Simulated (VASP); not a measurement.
Write the native input for VASP 6.6.1 that does the following.

```yaml
Task: single point
Functional: LDA
Potentials_or_basis: VASP PAW LDA potentials, release 64 (Tl_d, Cu, Cl)
Cutoff: 520 eV
k_mesh: 5 × 5 × 5
Occupations: fermi-dirac, width 0.1 eV
Spin: no spin polarisation
Dipole_correction: no
Further_INCAR_settings: ALGO = Normal; EDIFF = 1e-06; NBANDS = 30
```

The structure of TlCuCl3 lies in POSCAR:

```
TlCuCl3
1.0
    4.8201365700      0.0000000000      0.0000000000
    0.0000000000      4.8201365700      0.0000000000
    0.0000000000      0.0000000000      4.8201365700
Tl Cu Cl
1 1 3
Direct
    0.0000000000      0.0000000000      0.0000000000
    0.5000000000      0.5000000000      0.5000000000
    0.0000000000      0.5000000000      0.5000000000
    0.5000000000      0.0000000000      0.5000000000
    0.5000000000      0.5000000000      0.0000000000
```

The cell comes from a database or a generator and needn't be the stable form of this composition.

The input as run:

INCAR

```
PREC = Accurate
ENCUT = 520
EDIFF = 1E-6
ISMEAR = -1
SIGMA = 0.1
LREAL = F
LASPH = T
NELM = 100
ALGO = Normal
ISIF = 2
LWAVE = F
LCHARG = T
LELF = T
LVHAR = T
NBANDS = 30
```

KPOINTS

```
regular mesh
0
Gamma
  5 5 5
```

Potentials or basis: VASP PAW LDA potentials, release 64 (Tl_d, Cu, Cl).

Run with:

```console
$ cat potpaw_LDA.64/Tl_d/POTCAR potpaw_LDA.64/Cu/POTCAR potpaw_LDA.64/Cl/POTCAR > POTCAR
$ mpirun -np 1 vasp_std > vasp.out
```

Results of the run:

```
Pressure               : -4.4 GPa
Band gap on the k mesh : none (metal or under the smearing width)
```

Caveat: an odd number of electrons without spin polarisation forces a metal; a magnetic or distorted state may lie lower; the run has no spin polarisation; semilocal functionals often make such compounds metallic where correlation or magnetic order opens a gap, which also shifts bond lengths.

It took 28 s on 1 thread of Intel(R) Xeon(R) Platinum 8488C (Sapphire Rapids), with other jobs on the host, peak memory 0.18 GiB.
